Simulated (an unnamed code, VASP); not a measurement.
# CoO in two plane-wave programs

Aim: how closely do two programs agree when they are given the same cell, functional and k mesh? The two relaxations start from unlike cells of this crystal (the structure described is the unnamed code's start), so only their ends are compared.

Calculated with the unnamed code; plane waves, with VASP 6.6.1 beside it; PBEsol, DFT+U.

### 1. The starting structure

It takes space group R-3m (No. 166, trigonal). Conventional cell: a = 3.002 Å, b = 3.002 Å, c = 7.305 Å, α = 90.00°, β = 90.00°, γ = 120.00°. Nearest to Co lie 6 O at 2.12 Å. O has 6 Co at 2.12 Å nearest. Farther neighbours and most contacts between anions are not listed.

### 2. The unnamed code: relaxation of cell and atoms, PBEsol, DFT+U, pair 1

The unnamed code runs on its PAW soft_1 files.

The relaxed volume is the usual yardstick between codes: in a stiff, nearly cubic crystal its relative difference is about their pressure difference at one cell divided by the bulk modulus.

Contents of input.yaml:

```yaml
crystal:
  lattice:
    - [2.1229839549, 0.0, -2.1229839549]
    - [2.1229839549, -2.1229839549, 0.0]
    - [-2.1038681312, -2.1038681312, -4.2268520861]
  atoms:
    - { symbol: Co, position: [0.0, 0.5, 0.5], spin: -2.76 }
    - { symbol: Co, position: [0.0, 0.0, 0.0], spin: 2.76 }
    - { symbol: O, position: [0.5, 0.25, 0.75] }
    - { symbol: O, position: [0.5, 0.75, 0.25] }
kpoints:
  mp_grid: { grid: [10, 10, 10] }
hamiltonian:
  xc: pbesol
  hubbard:
    sites: [{ species: Co, l: d, u_eff: 3.32 }]
    projectors: ortho-atomic
  pseudopotentials: { kind: paw, paw: { folder: soft_1 }, xc_functional: pbe }
scf:
  occupations: { method: gaussian, width: 0.02 }
output:
  forces: true
  stress: true
  eigenvalues: true
  populations: true
  write_density: true
  write_potential: true
  elf: true
  volumetric_format: npy
magnetization:
  spin_polarized: true
relax:
  adjacent_minimum: "off"
  f_tol: 0.005
  max_steps: 80
  cell: { stress_tol: 0.05 }
```

The run is started by

```bash
> dft run input.yaml --threads 4 --pin off --max-ram 16384MiB --backend cpu --events-out ev --progress --plain --runs-dir out
```

Numbers of over 12 decimals in the logs are rounded to 6 here.

The program printed:

```text
Engine: dft, aarch64-unknown-linux-gnu
Pseudopotentials: kind: paw
Pseudopotential: Co, paw, valence charge 17, recommended cutoff 420 eV (normal), soft_1/Co.paw
Pseudopotential: O, paw, valence charge 6, recommended cutoff 420 eV (normal), soft_1/O.paw
Functional definition: PBEsol
  exchange = pbesol_x
  correlation = pbesol_c
Crystal: 4 atoms, lattice volume = 38.015 Å³
Basis set: ecut = 420 eV, 707 PW (Γ), exchange–correlation on 48×48×72 points (8 copies of the dense FFT grid, shifted against one another)
Bands: 31, of which v1, the nominal top of the filled ones, is band 23 counted from 1 (22 counted from 0)
Symmetry: 12 space group operations
Space group: R-3m (ITA 166), of the structure as read, at distance tolerance 3.4e-5 Å
Magnetic group: BNS 166.102 (UNI 1332), of the structure as read, at distance tolerance 3.4e-5 Å
k-points: 116 of 1000
Non-local potential: Co, projectors of the file, l = 0: 3, l = 1: 2, l = 2: 3, l = 3: 1
Non-local potential: O, projectors of the file, l = 0: 2, l = 1: 2, l = 2: 1
PAW form: soft (Blöchl's): semilocal exchange-correlation on the pseudo side does not see the compensation charge
PAW frozen core: Co, regenerated for the run's functional, and the local potential with it (the file was generated under x = pbe(κ = 0.804, μ = 0.219515), c = pbe(β = 0.066725))
PAW frozen core: O, regenerated for the run's functional, and the local potential with it (the file was generated under x = pbe(κ = 0.804, μ = 0.219515), c = pbe(β = 0.066725))
PAW one-centre angular grid: Co, 590 points (default); XC on 64 Gauss nodes
PAW one-centre angular grid: O, 110 points (default); XC on 64 Gauss nodes
Initial density: superposition of atomic densities (chi_scale 0.1, normalization cell, long waves kept (reshape's long-wave potential 0.00 eV rms))
Starting moments: Σ|m| = 5.52 μB on 2 of 4 sites
Starting magnetic order: antiferromagnet; a translation exchanges its spin sublattices: spin-degenerate at every k-point
Initial wavefunctions: pseudopotential atomic-orbital guess
Functional: x = pbesol(κ = 0.804, μ = 0.123457), c = pbesol(β = 0.046)
SCF iter   1: F=—  HF=-11305.270242 eV  |F-HF|=—  |Δ(HF+E_count)|=         —  Δρ=2.56e-1 (↑2.56e-1 ↓2.56e-1)  dr2=6.12e1  dr2_m=5.56e0  M=0.000 μB ∫|m|=2.762 μB  β_m=0.30  ethr=3.10e-3  ⟨swp⟩=5.0  Hψ=13057  notcnv=0
preconditioner: auto → Kerker (q_TF=auto, 2.816 Å⁻¹)  [metal: Δε(μ)=0.003 eV  Ē_g=12.308 eV  σ=0.020 eV  W_gap=0.09  n_scr=16 (ndim 8)  ℏωp=33.0 eV  f_vac=0.000  D(μ)=6.12/eV (n_scr^D=110)]
spin=Collinear: Kerker preconditioning applied to the charge; magnetization (m = ρ↑ − ρ↓) channel mixes plain (no charge-response kernel on spin).
SCF iter   2: F=—  HF=-11301.168727 eV  |F-HF|=—  |Δ(HF+E_count)|=    4.10e0  Δρ=7.13e-2 (↑7.13e-2 ↓7.13e-2)  dr2=1.97e0  dr2_m=9.08e-1  M=0.000 μB ∫|m|=5.252 μB  β_m=1.00  ethr=3.10e-3  ⟨swp⟩=3.4  Hψ=8775  notcnv=0  defer=368
SCF iter   3: F=—  HF=-11300.892983 eV  |F-HF|=—  |Δ(HF+E_count)|=   2.76e-1  Δρ=2.38e-2 (↑2.38e-2 ↓2.38e-2)  dr2=4.36e-1  dr2_m=2.83e-3  M=0.000 μB ∫|m|=5.237 μB  β_m=1.00  ethr=3.10e-3  ⟨swp⟩=3.5  Hψ=7418  notcnv=0  defer=354
SCF iter   4: F=—  HF=-11301.435796 eV  |F-HF|=—  |Δ(HF+E_count)|=   5.43e-1  Δρ=3.81e-2 (↑3.81e-2 ↓3.81e-2)  dr2=1.34e0  dr2_m=4.93e-2  M=0.000 μB ∫|m|=5.007 μB  β_m=0.30  ethr=9.49e-4  ⟨swp⟩=3.3  Hψ=6887  notcnv=0  defer=354
Mixer restart at iter 4: flushing history
spin-set hold released at iteration 4 (site moments contracting): the magnetisation degrees of freedom join the quasi-Newton model from the next iteration; the mixer history was flushed
SCF iter   5: F=—  HF=-11301.285983 eV  |F-HF|=—  |Δ(HF+E_count)|=   1.50e-1  Δρ=1.43e-2 (↑1.43e-2 ↓1.43e-2)  dr2=4.24e-2  dr2_m=3.89e-2  M=0.000 μB ∫|m|=5.283 μB  β_m=0.34  ethr=9.49e-4  ⟨swp⟩=3.7  Hψ=7796  notcnv=0  defer=340
SCF iter   6: F=—  HF=-11305.424080 eV  |F-HF|=—  |Δ(HF+E_count)|=         —  Δρ=3.94e-2 (↑3.94e-2 ↓3.94e-2)  dr2=2.57e-1  dr2_m=2.70e-1  M=0.000 μB ∫|m|=5.359 μB  β_m=1.00  ethr=9.22e-5  ⟨swp⟩=2.0  Hψ=3837  notcnv=0  defer=340
Mixer restart at iter 6: flushing history
SCF iter   7: F=—  HF=-11303.068894 eV  |F-HF|=—  |Δ(HF+E_count)|=    2.36e0  Δρ=1.17e-2 (↑1.17e-2 ↓1.17e-2)  dr2=1.19e-1  dr2_m=8.57e-3  M=0.000 μB ∫|m|=5.456 μB  β_m=0.34  ethr=1.09e-4  ⟨swp⟩=3.0  Hψ=7441  notcnv=0  defer=340
SCF iter   8: F=—  HF=-11303.051793 eV  |F-HF|=—  |Δ(HF+E_count)|=   1.71e-2  Δρ=5.73e-3 (↑5.73e-3 ↓5.73e-3)  dr2=2.20e-2  dr2_m=3.44e-3  M=0.000 μB ∫|m|=5.439 μB  β_m=0.44  ethr=1.09e-4  ⟨swp⟩=3.2  Hψ=6837  notcnv=0  defer=369
SCF iter   9: F=—  HF=-11303.051716 eV  |F-HF|=—  |Δ(HF+E_count)|=   7.67e-5  Δρ=3.18e-3 (↑3.18e-3 ↓3.18e-3)  dr2=7.31e-3  dr2_m=9.61e-4  M=0.000 μB ∫|m|=5.438 μB  β_m=0.64  ethr=4.79e-5  ⟨swp⟩=2.0  Hψ=3786  notcnv=0  defer=369
Mixer restart at iter 9: flushing history
[...]
SCF 1 converged in 22 iterations: F = -11303.051912 eV  dr2 = 5.16e-10
  greatest PAW one-centre occupation: 1.003 electrons in one spin orbital (limit 2), on the Co atom at site 1 (counted from 0), in its partial waves of l = 1
relax step   1: F+E_penalty+E_count = -11303.05191233 eV  Δ(F+E_penalty+E_count) = +0.000e0 eV  max|allowed force component| = 1.525e-29 eV/Å  Δτ_max = 0.0000 Å  P = -0.044 GPa  Ω = 38.015 Å³  (22 SCF iters, dr2 threshold 1.00e-7 eV, accepted)
[...]
relax step   2: F+E_penalty+E_count = -11303.05193014 eV  Δ(F+E_penalty+E_count) = -1.781e-5 eV  max|allowed force component| = 2.524e-29 eV/Å  Δτ_max = 0.0000 Å  P = -0.020 GPa  Ω = 38.011 Å³  energy of the carried Pulay correction = +1.634e-5 eV  (4 SCF iters, dr2 threshold 7.47e-9 eV, accepted)
[...]
relax step   3: F+E_penalty+E_count = -11303.05191715 eV  Δ(F+E_penalty+E_count) = +1.299e-5 eV  max|allowed force component| = 2.524e-29 eV/Å  Δτ_max = 0.0000 Å  P = -0.021 GPa  Ω = 38.011 Å³  stress off target by 2.45e-2 GPa  SCF on the basis re-selected at this cell (its energy is not comparable with the rows above)  (6 SCF iters)
basis re-selected at this cell: Δ(F+E_penalty+E_count) = +1.299e-5 eV, ΔP = -0.001 GPa vs the last step (what re-selecting the basis moved, of the pressure what is left beyond the Pulay correction that the steps carried, after the strain that the cell walked since its last selection, with what the two solves' SCF thresholds leave and, on support functions, any second-order correction that the steps lacked; it is no m [...]
SCF converged after 6 iterations
Magnetization: 0.0000 μB (23.0000 up, 23.0000 down)
Absolute magnetization: 5.4298 μB (∫|ρ↑−ρ↓|, with the PAW one-centre terms)
Spin contamination: 2.8753 ħ² per cell (⟨S²⟩ above its minimum at these occupations)
Per-site moments (μB) at R_I (Å): [(-2.504903, 0.873728), (2.504903, 0.873728), (1.707986301123396e-16, 0.873728), (-1.6127547475648123e-16, 0.873728)]
Free energy (F): -11303.051917 eV
Harris-Foulkes:  -11303.051917 eV  (|F-HF|=0.00e0)
Internal energy: -11303.051917 eV  (E = F + TS)
E sigma→0 (E₀):  -11303.051917 eV
Fermi energy:    14.093794 eV
--- Per-component energies (eV) ---
  E_band       = -622.379360
  E_kinetic    = 909.630059
  E_local      = -6446.311998  (includes V_loc(G=0)·N_el)
  E_nonlocal   = 990.816397
  E_hartree    = 2779.220500
  E_xc         = -318.757830
  E_vxc        = -410.388527  (∫ρ·V_xc dr)
  E_hubbard    = 1.243779  (on-site DFT+U / exact-exchange correction)
  E_vhub       = -21.865031  (the Hubbard potential's part of the band-sum identity)
  E_paw        = -3398.635974  (= ΣΔE_a)
  E_vpaw       = -1202.702728  (= ΣTr[D̂ρ^β])
  E_aug_tail   = 0.001459  (compensation charges beyond the density's cutoff)
  E_ewald      = -5820.705725
  E_core_change = 0.447415  (= ΣΔE_core)
  E_smearing   = -0.000000  (= −TS)
  E_closure    = 0.000000  (closes the sum)
  Σ components = -11303.051917   (vs F -11303.051917, Δ=0.00e0)
--- Forces (eV/Å), atoms counted from 1 ---
  atom   1  Co    -0.00000000     0.00000000     0.00000000
  atom   2  Co    -0.00000000    -0.00000000    -0.00000000
  atom   3  O      0.00000000     0.00000000     0.00000000
  atom   4  O     -0.00000000    -0.00000000    -0.00000000
  max |Σ_I F_I| component: 1.01e-28 eV/Å
--- Stress (GPa, compression-positive) ---
       -0.020825       0.003641       0.003641
        0.003641      -0.020825       0.003641
        0.003641       0.003641      -0.020825
  P = ⅓ Tr σ = -0.0208 GPa (-0.208 kbar)
--- Band table (eV; the first three rows and the last of 232) ---
  k-point 0 ↑: bands = [... 19 lower, 11.5333, 11.5333, 11.9492, 11.9492, 15.3002, 15.4128, 16.7611, 16.7611, ... 4 higher]
  k-point 1 ↑: bands = [... 19 lower, 11.6773, 11.6773, 12.0346, 12.0346, 15.3861, 15.5080, 16.7371, 16.7371, ... 4 higher]
  k-point 2 ↑: bands = [... 19 lower, 11.7232, 11.7232, 12.2881, 12.2881, 15.3196, 16.0282, 16.6732, 16.6732, ... 4 higher]
  k-point 115 ↓: bands = [... 19 lower, 11.8232, 12.1037, 12.4446, 12.6410, 15.6009, 16.5347, 16.5519, 21.9537, ... 4 higher]
Occupation matrices written to <dir>
--- Relaxed structure (2 steps of the walk, 2 accepted, 1 SCFs on fresh bases) ---
  F+E_penalty+E_count = -11303.05191715 eV   max|allowed force component| = 2.524e-29 eV/Å   (the final SCF, on the basis selected at the relaxed cell)
  cell:  # Å, volume = 38.0105 Å³
    - [2.122783, 0.0, -2.122783]
    - [2.122783, -2.122783, 0.0]
    - [-2.104119, -2.104119, -4.226902]
  atoms:
    - { symbol: Co, position: [-5.551115123125783e-17, 0.5, 0.5] }
    - { symbol: Co, position: [-5.551115123125783e-17, 0.0, 0.0] }
    - { symbol: O, position: [0.500000, 0.250000, 0.750000] }
    - { symbol: O, position: [0.500000, 0.750000, 0.25] }
--- Löwdin populations: 4 sites ---
  site symbol       q [e]    m [muB]
     0     Co     15.8220    -2.6108
     1     Co     15.8220     2.6108
     2      O      7.0434     0.0000
     3      O      7.0434     0.0000
  spilling = 0.005855 (of n_electrons = 46.000000)
```

Elapsed: 14 s, on 4 threads of Arm Neoverse V1, shared host; peak memory 0.61 GiB.

[end of part 1 of 3]

[Lines on the potential files, build, host, timing and source positions are cut from VASP's logs without a mark.]

[Logs are printed without paths, hosts, clocks, repeated set-up lines and the standing remarks that a program may print on its own settings, such as how far it seeks lower states.]

[Hosts, paths, dates, database ids (printed as entryN), source tags and the programs' standing remarks are cut or masked in the printed files.]

[VASP runs that did not converge can be left out without a line of their own.]
